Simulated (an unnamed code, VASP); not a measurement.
# HCl: VASP beside the unnamed code, part 2 of 2

One calculation is typed for both programs; each brings its own data sets and cutoff. How far apart do they land? The cell is taken from a series of VASP runs on this material, whose earlier steps may have relaxed, scaled or displaced it; both programs get it as it stands.

VASP 6.6.1 and the unnamed code.

So far: Starting point; the unnamed code: band structure, PBEsol, spin-orbit coupling; VASP: band structure, PBEsol, spin-orbit coupling.

### 4. Side by side

Known differences besides the potentials themselves: spin-orbit coupling enters by fully relativistic files in the unnamed code and inside the spheres in VASP; the cutoff is 420 eV in the unnamed code and 400 eV in VASP; the unnamed code makes its cores anew for this functional, VASP keeps those of its PBE data sets. Total energies have different zeros and are not compared.

Compared:

```
                     quantity  unnamed  VASP  difference
               pressure (GPa)    0.02  -0.27       +0.28
gap over the path points (eV)   5.029  5.057      -0.028
```

Levels at points of the path, from each program's valence-band top (eV; 6 filled, then empty):

```
k (reciprocal lattice)                                                              unnamed                                                                 VASP
     0.000 0.000 0.000    -3.76 -3.76 -0.09 -0.09 0.00 0.00 5.03 5.03 8.66 8.66 11.66 11.66    -3.75 -3.75 -0.09 -0.09 0.00 0.00 5.06 5.06 8.74 8.74 11.81 11.81
   0.180 -0.180 -0.180  -3.81 -3.81 -0.63 -0.63 -0.28 -0.28 5.74 5.76 9.05 9.07 11.11 11.11  -3.80 -3.80 -0.63 -0.63 -0.28 -0.28 5.79 5.80 9.10 9.12 11.19 11.19
   0.361 -0.361 -0.361  -3.96 -3.96 -0.82 -0.82 -0.68 -0.68 5.70 5.71 9.76 9.76 11.26 11.26  -3.94 -3.94 -0.82 -0.82 -0.68 -0.68 5.75 5.76 9.79 9.79 11.30 11.30
   0.351 -0.422 -0.351  -4.00 -4.00 -0.87 -0.87 -0.61 -0.61 5.74 5.74 9.69 9.70 11.32 11.32  -3.99 -3.99 -0.87 -0.87 -0.61 -0.61 5.79 5.79 9.73 9.73 11.35 11.35
   0.301 -0.472 -0.301  -4.12 -4.12 -0.82 -0.82 -0.57 -0.57 6.20 6.20 9.71 9.71 10.99 10.99  -4.11 -4.11 -0.82 -0.82 -0.57 -0.57 6.25 6.26 9.75 9.76 11.04 11.04
   0.224 -0.495 -0.224  -4.25 -4.25 -0.69 -0.69 -0.58 -0.58 7.01 7.02 9.44 9.45 10.44 10.44  -4.24 -4.24 -0.69 -0.69 -0.58 -0.58 7.08 7.08 9.48 9.49 10.50 10.50
   0.093 -0.498 -0.093    -4.38 -4.38 -0.64 -0.64 -0.45 -0.45 8.28 8.28 8.64 8.65 9.76 9.76    -4.37 -4.37 -0.64 -0.64 -0.45 -0.45 8.34 8.34 8.69 8.70 9.83 9.83
  -0.017 -0.483 -0.017    -4.42 -4.42 -0.65 -0.65 -0.40 -0.40 8.28 8.28 8.94 8.94 9.60 9.60    -4.40 -4.40 -0.65 -0.65 -0.40 -0.40 8.31 8.31 9.02 9.02 9.67 9.67
  -0.150 -0.350 -0.150    -4.41 -4.41 -0.67 -0.67 -0.43 -0.43 8.79 8.80 8.87 8.87 9.96 9.97  -4.39 -4.39 -0.67 -0.67 -0.43 -0.43 8.84 8.84 8.94 8.94 10.04 10.04
  -0.250 -0.250 -0.250  -4.40 -4.40 -0.69 -0.69 -0.45 -0.45 8.85 8.85 9.18 9.19 10.29 10.29  -4.39 -4.39 -0.69 -0.69 -0.45 -0.45 8.92 8.92 9.23 9.23 10.35 10.35
```

At this near-relaxed geometry the largest component of a force difference is 71 meV/Å. Among the levels compared at these points, filled levels agree within 14 meV and empty ones within 154 meV.

### 5. Other set-ups

Further runs change the set-up of one program: the unnamed code's method, potentials or start, or VASP's data sets, cutoff or form of LDA. The table gives the unnamed code less VASP for each quantity, since a change that brings one quantity closer may part another.

```
                                       run  r.m.s. force difference (meV/Å)  pressure (GPa)  gap over the path points (eV)
                                  as above                               41            0.28                         -0.028
                      cores kept as stored                               41            0.28                         -0.028
  the unnamed code's larger PAW set (cutoff 1000 eV)                               33            0.27                         -0.029
norm-conserving potentials (cutoff 980 eV)                              5.8            0.21                         -0.030
```

Wall times of the further runs, in the table's order: the unnamed code 38 s, the unnamed code 2.6 min and the unnamed code 2.3 min, on 2 threads of Arm Neoverse N1, shared host.

### 6. VASP: single point, PBEsol, spin-orbit coupling

With cell and atoms fixed, the geometry can't cause a difference; cores, projectors, grids and the points listed under the comparison can.

INCAR reads:

```
SYSTEM = HCl
PREC = Accurate
ENCUT = 400
EDIFF = 1E-08
NELM = 100
ISMEAR = 0
SIGMA = 0.02
LREAL = .FALSE.
ALGO = Normal
GGA = PS
LNONCOLLINEAR = .TRUE.
MAGMOM = 0 0 0 0 0 0
NBANDS = 20
GGA_COMPAT = .FALSE.
LASPH = .TRUE.
LSORBIT = .TRUE.
LORBIT = 11
LWAVE = .FALSE.
LCHARG = .FALSE.
KPAR = 4
```

POSCAR reads:

```
HCl
1.0
   -2.1253690000      2.8741810000      2.1719040000
    2.1253690000     -2.8741810000      2.1719040000
    2.1253690000      2.8741810000     -2.1719040000
H Cl
1 1
Direct
    0.6854374480      0.6854374480      0.0000000000
    0.9825625520      0.9825625520      0.0000000000
```

KPOINTS reads:

```
Automatic mesh
0
Gamma
10 10 10
0 0 0
```

KPOINTS_OPT reads:

```
points round the band edges
26
Reciprocal
  0.0000000000   0.0000000000   0.0000000000 1
  0.0000000000   0.0000000000   0.0000000000 1
  0.0027061039  -0.0027061039  -0.0027061039 1
 -0.0027061039   0.0027061039   0.0027061039 1
 -0.0036595209   0.0036595209  -0.0036595209 1
  0.0036595209  -0.0036595209   0.0036595209 1
 -0.0027653541  -0.0027653541   0.0027653541 1
  0.0027653541   0.0027653541  -0.0027653541 1
  0.0101478895  -0.0101478895  -0.0101478895 1
 -0.0101478895   0.0101478895   0.0101478895 1
 -0.0137232034   0.0137232034  -0.0137232034 1
  0.0137232034  -0.0137232034   0.0137232034 1
 -0.0103700777  -0.0103700777   0.0103700777 1
  0.0103700777   0.0103700777  -0.0103700777 1
  0.0027061039  -0.0027061039  -0.0027061039 1
 -0.0027061039   0.0027061039   0.0027061039 1
 -0.0036595209   0.0036595209  -0.0036595209 1
  0.0036595209  -0.0036595209   0.0036595209 1
 -0.0027653541  -0.0027653541   0.0027653541 1
  0.0027653541   0.0027653541  -0.0027653541 1
  0.0101478895  -0.0101478895  -0.0101478895 1
 -0.0101478895   0.0101478895   0.0101478895 1
 -0.0137232034   0.0137232034  -0.0137232034 1
  0.0137232034  -0.0137232034   0.0137232034 1
 -0.0103700777  -0.0103700777   0.0103700777 1
  0.0103700777   0.0103700777  -0.0103700777 1
```

The projector-augmented-wave data sets are H and Cl (PBE family, release 64).

Launch:

```
mpirun -np 4 vasp_ncl
```

Numbers of over 12 decimals in the logs are rounded to 6 here.

Log:

```text
[banner, memory and clock lines left out]
running    4 mpi-ranks, on    1 nodes
[...]
[... a notice as in an earlier step ...]

 LDA part: xc-table for (Slater+PW92), standard interpolation
 POSCAR, INCAR and KPOINTS ok, starting setup
[...]
entering main loop
       N       E                     dE             d eps       ncg     rms          rms(c)
[... 12 cycles as in an earlier step ...]
DAV:  13    -0.616728219455E+01   -0.14340E-05   -0.84083E-07 13852   0.679E-03    0.106E-02
DAV:  14    -0.616728273207E+01   -0.53752E-06   -0.37345E-07 14068   0.412E-03    0.167E-03
DAV:  15    -0.616728286716E+01   -0.13509E-06   -0.41842E-08 14064   0.150E-03    0.859E-04
DAV:  16    -0.616728288593E+01   -0.18767E-07   -0.10300E-08 13740   0.728E-04    0.511E-04
DAV:  17    -0.616728288252E+01    0.34038E-08   -0.13135E-09 11664   0.265E-04
   1 F= -.61672829E+01 E0= -.61672829E+01  d E =-.422286E-18  mag=     0.0000     0.0000     0.0000
 Start KPOINTS_OPT (optional k-point list driver)
k-point batch [1-26\26]
       N       E                     dE             ncg
DAV:   1     0.750422241137E+02   -0.53266E+03     1040
DAV:   2    -0.106563221044E+04   -0.11407E+04     1236
DAV:   3    -0.116992134154E+04   -0.10429E+03     1352
DAV:   4    -0.117092116577E+04   -0.99982E+00     1360
DAV:   5    -0.117093465510E+04   -0.13489E-01     1256
DAV:   6    -0.117093491093E+04   -0.25583E-03     1388
DAV:   7    -0.117093491660E+04   -0.56673E-05     1292
DAV:   8    -0.117093491674E+04   -0.13546E-06     1364
DAV:   9    -0.117093491674E+04   -0.31923E-08     1008
```

OUTCAR, selected parts (step 6):

```text
  Total       -0.0907200     -0.1812104      0.0039979      0.0000000      0.0000000      0.0000000
  in kB       -2.7388271     -5.4707226      0.1206949      0.0000000      0.0000000      0.0000000
  external PRESSURE =      -2.6962849 kB  Pullay stress =       0.0000000 kB

 POSITION                                       TOTAL-FORCE (eV/Angst)
 -----------------------------------------------------------------------------------
      0.00000      0.00000      2.97741         0.000000      0.000000     -0.005774
      0.00000      0.00000      4.26806        -0.000000     -0.000000      0.005774
 -----------------------------------------------------------------------------------
    total drift:                               -0.000002     -0.000002      0.000086

  FREE ENERGIE OF THE ION-ELECTRON SYSTEM (eV)
  ---------------------------------------------------
  free  energy   TOTEN  =        -6.1672828825 eV

  energy  without entropy=       -6.1672828825  energy(sigma->0) =       -6.16728288

 magnetization (y)
# of ion       s       p       d       tot
------------------------------------------
    1        0.000   0.000   0.000   0.000
    2        0.000   0.000   0.000   0.000
--------------------------------------------------
tot          0.000   0.000   0.000   0.000

[... 4 parts as in an earlier step ...]

[... 1 further part left out ...]
[key lines of the parts left out:]
E-fermi :  -3.7157
```

The gap is read on the k-mesh alone, so it is an upper bound where the band edges lie off the mesh.

### 7. The unnamed code: single point, PBEsol, spin-orbit coupling

The same cell, functional, mesh and smearing now go to the unnamed code, which takes its cutoff from its data sets.

The cell is taken from a series of VASP runs on this material, whose earlier steps may have relaxed, scaled or displaced it; both programs get it as it stands.

input.yaml reads:

```yaml
crystal:
  lattice:
    - [-2.125369, 2.874181, 2.171904]
    - [2.125369, -2.874181, 2.171904]
    - [2.125369, 2.874181, -2.171904]
  atoms:
    - { symbol: H, position: [0.685437448, 0.685437448, 0.0] }
    - { symbol: Cl, position: [0.982562552, 0.982562552, 0.0] }
hamiltonian:
  xc: pbesol
  pseudopotentials: { kind: paw_fr }
magnetization:
  noncollinear: true
  spin_orbit: true
kpoints:
  mp_grid: { grid: [10, 10, 10] }
scf:
  occupations: { method: gaussian, width: 0.02 }
  n_extra_bands: 8
output:
  forces: true
  stress: true
  eigenvalues: true
```

Launch:

```
dft run input.yaml --threads 2 --pin off --max-ram 4608MiB --backend cpu --events-out ev --progress --plain --runs-dir out
```

Log:

```text
[...]
Crystal: 2 atoms, lattice volume = 53.070 Å³
Basis set: ecut = 420 eV, 1013 PW (Γ), exchange–correlation on 60×60×60 points (8 copies of the dense FFT grid, shifted against one another)
Bands: 16, of which v1, the nominal top of the filled ones, is band 8 counted from 1 (7 counted from 0)
Symmetry: 4 space group operations + 4 with time reversal
[...]
k-point 1: bands = [... 4 lower, -3.3923, -3.3905, -3.2502, -3.2496, 1.9497, 1.9580, 5.4747, 5.4831, ... 4 higher]
  k-point 2: bands = [... 4 lower, -3.6777, -3.6756, -3.2831, -3.2819, 2.2316, 2.2451, 5.6327, 5.6477, ... 4 higher]
  k-point 170: bands = [... 4 lower, -4.2188, -4.2188, -3.6421, -3.6421, 2.2671, 2.2671, 6.0368, 6.0368, ... 4 higher]
[key lines of the parts left out:]
SCF converged after 7 iterations
Magnetization: |M| = 0.0000 μB,  M = (+0.0000, +0.0000, +0.0000) μB
Free energy (F): -1077.315309 eV
Fermi energy:    -0.696459 eV
P = ⅓ Tr σ = 0.0197 GPa (0.197 kbar)
```

Wall time 22 s (2 threads of Arm Neoverse N1, shared host); peak memory 0.57 GiB; 43 s of CPU time.

The run ends at a pressure of 0.02 GPa, with forces up to 0.076 eV/Å.

### 8. Comparison

The two programs side by side:

```
              quantity  unnamed  VASP  difference
        pressure (GPa)    0.02  -0.27       +0.29
gap on the k mesh (eV)   5.029  5.057      -0.028
```

At this near-relaxed geometry the largest component of a force difference is 70 meV/Å. A gap on the mesh is an upper bound, since the band edges may lie between its points.

### 9. Further runs

Further runs change the set-up of one program: the unnamed code's method, potentials or start, or VASP's data sets, cutoff or form of LDA. The table gives the unnamed code less VASP for each quantity, since a change that brings one quantity closer may part another.

```
                                       run  r.m.s. force difference (meV/Å)  pressure (GPa)  gap on the k mesh (eV)
                                  as above                               41            0.29                  -0.028
                      cores kept as stored                               41            0.29                  -0.029
  the unnamed code's larger PAW set (cutoff 1000 eV)                               33            0.27                  -0.030
norm-conserving potentials (cutoff 980 eV)                              5.6            0.21                  -0.030
```

Wall times of the further runs, in the table's order: the unnamed code 22 s, the unnamed code 91 s and the unnamed code 73 s, on 2 threads of Arm Neoverse N1, shared host.

### 10. Outcome

```
r.m.s. force difference (band structure, PBEsol, spin-orbit coupling) : 41 meV/Å
r.m.s. force difference (single point, PBEsol, spin-orbit coupling)   : 41 meV/Å
```

In words: The r.m.s. force difference is 41 meV/Å (band structure, PBEsol, spin-orbit coupling), beyond the 12 meV/Å picked in this series as the mark of a large difference. Band structure, PBEsol, spin-orbit coupling, norm-conserving potentials (cutoff 980 eV): r.m.s. force difference goes from 41 to 5.8 meV/Å; the difference in pressure goes from 0.28 to 0.21 GPa. Single point, PBEsol, spin-orbit coupling, norm-conserving potentials (cutoff 980 eV): r.m.s. force difference goes from 41 to 5.6 meV/Å; the difference in pressure goes from 0.29 to 0.21 GPa. 13 further runs of this series are not shown here. How closely two codes agree says nothing of how well the functional describes the real material.

[Lines on the potential files, build, host, timing and source positions are cut from VASP's logs without a mark.]

[Logs are printed without paths, hosts, clocks, repeated set-up lines and the standing remarks that a program may print on its own settings, such as how far it seeks lower states.]

[Hosts, paths, dates, database ids (printed as entryN), source tags and the programs' standing remarks are cut or masked in the printed files.]
